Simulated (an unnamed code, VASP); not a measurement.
# Li2Pd: VASP beside the unnamed code

```
CELL_PARAMETERS angstrom
4.28232 0.00000 0.00000
-2.14116 3.70860 0.00000
0.00000 0.00000 2.76785
ATOMIC_POSITIONS crystal
Li 0.33333 0.66667 0.50000
Li 0.66667 0.33333 0.50000
Pd 0.00000 0.00000 0.00000
```

Change from the starting cell: volume scaled by 1.04, PAW files.

Alike in both runs: task electric field gradients; functional LDA; k mesh 11 × 11 × 15; occupations fermi-dirac, width 0.08 eV; no spin polarisation.

|  | VASP | unnamed code |
| --- | --- | --- |
| version | VASP 6.6.1 | unnamed code |
| potentials or method | VASP PAW LDA potentials, release 64 (Li_sv, Pd) | PAW with the unnamed code's default frozen-core files, scalar-relativistic |
| plane-wave cutoff (eV) | 520 | 420 |
| valence electrons in the cell | 16 | 24 |

```csv
,VASP,unnamed code,unnamed code less VASP
Vzz of the field gradient on the site that differs most (V/Å²),-72.3,-69.5,+2.76
```

The two sets of potentials don't hold the same shells in valence. The unnamed code warned: «gradients_without_spin_orbit».

How long it took:

- unnamed code: 3.4 s of wall time on 1 thread of an Intel Xeon 6975P-C (Granite Rapids), started by `dft run input.yaml --threads 1 --pin off --max-ram 4096MiB --backend cpu --events-out ev --progress --plain --runs-dir out`.

Each run was timed once on a host shared with other jobs, which can slow it. A run may also have computed things that aren't shown. The unnamed code was a development build. These times show the scale of the cost.
